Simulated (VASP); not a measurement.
# LuB2Ru3 (P6/mmm) in VASP: single point with r2SCAN

Aim: the single point of LuB2Ru3 with r2SCAN.

Everything below comes from runs of VASP 6.6.1. Logs are shortened: lines on timing, memory, paths and dates and some standing lists are left out, and cuts for length are marked.

## 1. The cell of the first run

The structure is hexagonal, space group P6/mmm (No. 191). The conventional cell has a = 5.443 Å, b = 5.443 Å, c = 3.009 Å, α = 90.00°, β = 90.00°, γ = 120.00°. Lu (site symmetry 6/mmm) has 2 Lu at 3.01 Å and 12 Ru at 3.11 Å and 6 B at 3.14 Å within 4.0 Å. Within 3.2 Å of B (site symmetry -6m2) lie 6 Ru at 2.18 Å and 5 B at 3.01 to 3.14 Å and 3 Lu at 3.14 Å. Ru (site symmetry mmm) has 4 B at 2.18 Å and 6 Ru at 2.72 to 3.01 Å and 4 Lu at 3.11 Å within 3.2 Å.

## 2. Single point, r2SCAN

The input, POSCAR:

```
LuB2Ru3
1.0
    5.4428358156      0.0000000000      0.0000000000
   -2.7214179078      4.7136340849      0.0000000000
    0.0000000000      0.0000000000      3.0093839652
Lu B Ru
1 2 3
Direct
    0.0000000000      0.0000000000      0.0000000000
    0.3333333333      0.6666666667      0.0000000000
    0.6666666667      0.3333333333      0.0000000000
    0.5000000000      0.0000000000      0.5000000000
    0.5000000000      0.5000000000      0.5000000000
    0.0000000000      0.5000000000      0.5000000000
```

The input, INCAR.step1:

```
ALGO = Normal
EDIFF = 1E-5
ENCUT = 620
GGA = PE
GGA_COMPAT = False
ISMEAR = -1
LASPH = True
LCHARG = False
LREAL = False
LWAVE = True
NBANDS = 48
NELM = 120
PREC = Accurate
SIGMA = 0.1
```

The input, INCAR.step2:

```
ALGO = Normal
EDIFF = 1E-6
ENCUT = 620
GGA_COMPAT = False
ISIF = 2
ISMEAR = -1
ISTART = 1
LASPH = True
LCHARG = False
LMIXTAU = True
LREAL = False
LWAVE = False
METAGGA = R2SCAN
NBANDS = 48
NELM = 120
PREC = Accurate
SIGMA = 0.1
```

The input, KPOINTS:

```
k-points
0
Gamma
  7 7 10
```

Potentials or basis: VASP PAW PBE potentials, release 64 (Lu, B, Ru_sv).

On the command line:

```bash
cat potpaw_PBE.64/Lu/POTCAR potpaw_PBE.64/B/POTCAR potpaw_PBE.64/Ru_sv/POTCAR > POTCAR
cp INCAR.step1 INCAR
mpirun -np 1 vasp_std > vasp.out
cp INCAR.step2 INCAR
mpirun -np 1 vasp_std > vasp.out
```

OUTCAR:

```text
EDIFF = 1E-6
   ENCUT = 620
   ISIF = 2
   ISMEAR = -1
   ISTART = 1
   LASPH = True
   LREAL = False
   METAGGA = R2SCAN
   NELM = 120
   PREC = Accurate

 ion  position               nearest neighbor table
   1  0.000  0.000  0.000-   5 3.11   6 3.11   5 3.11   6 3.11   6 3.11   6 3.11   5 3.11   5 3.11
                             4 3.11   4 3.11   4 3.11   4 3.11
   2  0.333  0.667  0.000-   4 2.18   4 2.18   6 2.18   6 2.18   5 2.18   5 2.18
   3  0.667  0.333  0.000-   4 2.18   4 2.18   6 2.18   6 2.18   5 2.18   5 2.18
   4  0.500  0.000  0.500-   2 2.18   3 2.18   2 2.18   3 2.18   5 2.72   6 2.72   5 2.72   6 2.72
                             1 3.11   1 3.11   1 3.11   1 3.11
   5  0.500  0.500  0.500-   2 2.18   3 2.18   2 2.18   3 2.18   4 2.72   4 2.72   6 2.72   6 2.72
                             1 3.11   1 3.11   1 3.11   1 3.11
   6  0.000  0.500  0.500-   2 2.18   3 2.18   2 2.18   3 2.18   4 2.72   4 2.72   5 2.72   5 2.72
                             1 3.11   1 3.11   1 3.11   1 3.11

  LATTYP: Found a hexagonal cell.
 ALAT       =     5.4428358156
 C/A-ratio  =     0.5529073570

  Lattice vectors:

 A1 = (   5.4428358156,   0.0000000000,   0.0000000000)
 A2 = (  -2.7214179078,   4.7136340849,   0.0000000000)
 A3 = (   0.0000000000,   0.0000000000,   3.0093839652)

Analysis of symmetry for initial positions (statically):
=====================================================================
 Subroutine PRICEL returns:
 Original cell was already a primitive cell.

 Routine SETGRP: Setting up the symmetry group for a
 hexagonal supercell.

 Subroutine GETGRP returns: Found 24 space group operations
 (whereof 24 operations were pure point group operations)
 out of a pool of 24 trial point group operations.

The static configuration has the point symmetry D_6h.

Analysis of symmetry for dynamics (positions and initial velocities):
=====================================================================
 Subroutine PRICEL returns:
 Original cell was already a primitive cell.

 Routine SETGRP: Setting up the symmetry group for a
 hexagonal supercell.

 Subroutine GETGRP returns: Found 24 space group operations
 (whereof 24 operations were pure point group operations)
 out of a pool of 24 trial point group operations.

The dynamic configuration has the point symmetry D_6h.

 Subroutine INISYM returns: Found 24 space group operations
 (whereof 24 operations are pure point group operations),
 and found     1 'primitive' translations

----------------------------------------------------------------------------------------

                                     Primitive cell

  volume of cell :      77.2074

  direct lattice vectors                    reciprocal lattice vectors
     5.442835816  0.000000000  0.000000000     0.183727754  0.106075268  0.000000000
    -2.721417908  4.713634085  0.000000000     0.000000000  0.212150537  0.000000000
     0.000000000  0.000000000  3.009383965     0.000000000  0.000000000  0.332293922

  length of vectors
     5.442835816  5.442835816  3.009383965     0.212150537  0.212150537  0.332293922

  position of ions in fractional coordinates (direct lattice)
     0.000000000  0.000000000  0.000000000
     0.333333333  0.666666667  0.000000000
     0.666666667  0.333333333  0.000000000
     0.500000000  0.000000000  0.500000000
     0.500000000  0.500000000  0.500000000
     0.000000000  0.500000000  0.500000000

  ion indices of the primitive-cell ions
   primitive index   ion index
                 1           1
                 2           2
                 3           3
                 4           4
                 5           5
                 6           6

----------------------------------------------------------------------------------------

 KPOINTS: k-points

Automatic generation of k-mesh.
 Grid dimensions read from file:
 generate k-points for:    7    7   10

 Generating k-lattice:

  Cartesian coordinates                     Fractional coordinates (reciprocal lattice)
     0.026246822  0.015153610  0.000000000     0.142857143 -0.000000000  0.000000000
     0.000000000  0.030307220  0.000000000     0.000000000  0.142857143  0.000000000
     0.000000000  0.000000000  0.033229392     0.000000000  0.000000000  0.100000000

  Length of vectors
     0.030307220  0.030307220  0.033229392

  Shift w.r.t. Gamma in fractional coordinates (k-lattice)
     0.000000000  0.000000000  0.000000000

 Subroutine IBZKPT returns following result:
 ===========================================

 Found     48 irreducible k-points:

 Following reciprocal coordinates:
            Coordinates               Weight
  0.000000  0.000000  0.000000      1.000000
  0.142857  0.000000  0.000000      6.000000
  0.285714  0.000000  0.000000      6.000000
  0.428571  0.000000  0.000000      6.000000
  0.142857  0.142857  0.000000      6.000000
  0.285714  0.142857  0.000000     12.000000
[... 16 lines left out ...]
  0.428571  0.142857  0.200000     12.000000
  0.285714  0.285714  0.200000     12.000000
 [... further k-points ...]
   k-points           NKPTS =     48   k-points in BZ     NKDIM =     48   number of bands    NBANDS=     48
   number of dos      NEDOS =    301   number of ions     NIONS =      6
   total plane-waves  NPLWV =  55296
   dimension x,y,z NGX =    48 NGY =   48 NGZ =   24
   dimension x,y,z NGXF=    96 NGYF=   96 NGZF=   48
   ions per type =               1   2   3
   NGX,Y,Z   is equivalent  to a cutoff of  14.66, 14.66, 13.26 a.u.
   NGXF,Y,Z  is equivalent  to a cutoff of  29.32, 29.32, 26.52 a.u.
 SYSTEM =  unknown system
   PREC   = accura    normal or accurate (medium, high low for compatibility)
   ISTART =      1    job   : 0-new  1-cont  2-samecut
   ICHARG =      0    charge: 1-file 2-atom 10-const
   ISPIN  =      1    spin polarized calculation?
   LNONCOLLINEAR =      F non collinear calculations
   LSORBIT =      F    spin-orbit coupling
   LASPH  =      T    aspherical Exc in radial PAW
   ENCUT  =  620.0 eV  45.57 Ry    6.75 a.u.  11.05 11.05  6.11*2*pi/ulx,y,z
   NELM   =    120;   NELMIN=  2; NELMDL=  0     # of ELM steps
   EDIFF  = 0.1E-05   stopping-criterion for ELM
   LREAL  =      F    real-space projection
   EDIFFG = 0.1E-04   stopping-criterion for IOM
   NSW    =      0    number of steps for IOM
   IBRION =     -1    ionic relax: 0-MD 1-quasi-New 2-CG
   NFREE  =      0    steps in history (QN), initial steepest desc. (CG)
   ISIF   =      2    stress and relaxation
   ISYM   =      2    0-nonsym 1-usesym 2-fastsym
   POTIM  = 0.5000    time-step for ionic-motion
   TEBEG  =    0.0;   TEEND  =   0.0 temperature during run
   PSTRESS=    0.0 pullay stress
   NELECT =      79.0000    total number of electrons
   NUPDOWN=      -1.0000    fix difference up-down
   EMIN   =  10.00;   EMAX   =-10.00  energy-range for DOS
   EFERMI =   0.00;   METHOD = LEGACY
   ISMEAR =    -1;   SIGMA  =   0.10  broadening in eV -4-tet -1-fermi 0-gaus
   EFERMI_NEDOS =   21; number of points for ismear=-14 and -15
   IALGO  =     38    algorithm
   IMIX   =      4    mixing-type and parameters
     AMIX     =   0.40;   BMIX     =  1.00
     AMIX_MAG =   1.60;   BMIX_MAG =  1.00
  volume/ion in A,a.u.               =      12.87        86.84
  Fermi-wavevector in a.u.,A,eV,Ry     =   1.649672  3.117428 37.027140  2.721418
  Thomas-Fermi vector in A             =   2.738752
   LORBIT       =      0    0 simple, 1 ext, 2 COOP (PROOUT), +10 PAW based schemes
   METAGGA = R2SCAN    functional components
   LHFCALC =     F    Hartree Fock is set to
   AEXX    =    0.0000 exact exchange contribution
   IVDW    =     0    specifies the selected vdW correction
   LEPSILON=     F    determine dielectric tensor
   LRPA    =     F    only Hartree local field effects (RPA)
 non-spin polarized calculation
  energy-cutoff  :      620.00
  volume of cell :       77.21
 maximum number of plane-waves:      2724
 NGX is ok and might be reduce to    48
   NGX = 23   NGY = 23   NGZ = 13

 number of electron      78.9999994 magnetization

 Free energy of the ion-electron system (eV)
  ---------------------------------------------------
  ext. energy  EPLUGINS =         0.00000000
  ---------------------------------------------------
  free energy    TOTEN  =      -132.26942212 eV

  energy without entropy =     -132.13950541  energy(sigma->0) =     -132.20446376

 E-fermi :   9.7389     XC(G=0): -14.3125

 val. band max:        9.7220717656   @ k =   0.1429   0.1429   0.2000
 cond. band min:       9.7475776062   @ k =   0.0000   0.0000   0.5000
 fundamental gap:      0.0255058407
 Fermi energy:         9.7388797230

 k-point     1 :       0.0000    0.0000    0.0000
  band No.  band energies     occupation
      1     -64.7967      2.00000
      2     -64.7100      2.00000
      3     -64.7100      2.00000
      4     -47.6485      2.00000
      5     -34.6726      2.00000
      6     -34.1371      2.00000
[... 40 lines left out ...]
     47      16.0368      0.00000
     48      16.0368      0.00000

 k-point     2 :       0.1429    0.0000    0.0000
  band No.  band energies     occupation
      1     -64.7929      2.00000
      2     -64.7138      2.00000
      3     -64.7100      2.00000
      4     -47.6486      2.00000
      5     -34.6448      2.00000
      6     -34.1467      2.00000
[... 40 lines left out ...]
     47      15.6119      0.00000
     48      15.7948      0.00000

 k-point     3 :       0.2857    0.0000    0.0000
  band No.  band energies     occupation
      1     -64.7827      2.00000
      2     -64.7242      2.00000
      3     -64.7100      2.00000
      4     -47.6487      2.00000
      5     -34.5714      2.00000
      6     -34.1789      2.00000
[... 40 lines left out ...]
     47      14.8348      0.00000
     48      15.3620      0.00000

 k-point     4 :       0.4286    0.0000    0.0000
  band No.  band energies     occupation
      1     -64.7705      2.00000
      2     -64.7364      2.00000
      3     -64.7100      2.00000
      4     -47.6488      2.00000
      5     -34.4904      2.00000
      6     -34.2274      2.00000
[... 958 lines left out ...]
     47      15.1136      0.00000
     48      15.2541      0.00000

 k-point    23 :       0.4286    0.1429    0.2000
  band No.  band energies     occupation
      1     -64.7593      2.00000
      2     -64.7362      2.00000
      3     -64.7044      2.00000
      4     -47.6280      2.00000
      5     -34.4419      2.00000
      6     -34.2577      2.00000
[... 40 lines left out ...]
     47      15.0033      0.00000
     48      15.1807      0.00000

 k-point    24 :       0.2857    0.2857    0.2000
  band No.  band energies     occupation
      1     -64.7558      2.00000
      2     -64.7398      2.00000
      3     -64.7045      2.00000
      4     -47.6281      2.00000
      5     -34.4102      2.00000
      6     -34.2943      2.00000
[... 40 lines left out ...]
     47      15.3520      0.00000
     48      15.3800      0.00000

 [... further k-points ...]

------------------------ aborting loop because EDIFF is reached ----------------------------------------

  FORCE on cell =-STRESS in cart. coord.  units (eV):
  Direction    XX          YY          ZZ          XY          YZ          ZX
  --------------------------------------------------------------------------------------
  -------------------------------------------------------------------------------------
  Total        0.0616968      0.0616968      0.0605861      0.0000000     -0.0000000      0.0000000
  in kB        1.2803087      1.2803087      1.2572604      0.0000000     -0.0000000      0.0000000
  external PRESSURE =       1.2726260 kB  Pullay stress =       0.0000000 kB

 VOLUME and BASIS-vectors are now :
 -----------------------------------------------------------------------------
  energy-cutoff  :      620.00
  volume of cell :       77.21
      direct lattice vectors                 reciprocal lattice vectors
     5.442835816  0.000000000  0.000000000     0.183727754  0.106075268  0.000000000
    -2.721417908  4.713634085  0.000000000     0.000000000  0.212150537  0.000000000
     0.000000000  0.000000000  3.009383965     0.000000000  0.000000000  0.332293922

 POSITION                                       TOTAL-FORCE (eV/Angst)
 -----------------------------------------------------------------------------------
      0.00000      0.00000      0.00000         0.000000      0.000000      0.000000
     -0.00000      3.14242      0.00000        -0.000000     -0.000000      0.000000
      2.72142      1.57121      0.00000         0.000000      0.000000      0.000000
      2.72142      0.00000      1.50469         0.000000      0.000000      0.000000
      1.36071      2.35682      1.50469         0.000000      0.000000      0.000000
     -1.36071      2.35682      1.50469         0.000000      0.000000      0.000000
 -----------------------------------------------------------------------------------
    total drift:                                0.000000      0.000000     -0.000000

  FREE ENERGIE OF THE ION-ELECTRON SYSTEM (eV)
  ---------------------------------------------------
  free  energy   TOTEN  =      -132.2694221163 eV

  energy  without entropy=     -132.1395054053  energy(sigma->0) =     -132.20446376
```

Run time: 13 min. Hardware: 1 thread of Intel Xeon Platinum 8259CL at 2.50GHz (Skylake/Cascade Lake), shared host; peak memory 0.4 GiB.

What came out:

```
Free energy            : -132.2694 eV
Pressure               : 0.1 GPa
Band gap on the k mesh : zero (an odd number of electrons rules out a gap without spin polarisation)
```

Caveat: the PAW data sets were made with another functional, which shifts forces and pressure a little; spin-orbit coupling is left out, which moves the levels of the heavy elements.

The gap in the log of VASP goes by the Fermi energy; the results here count the filled bands.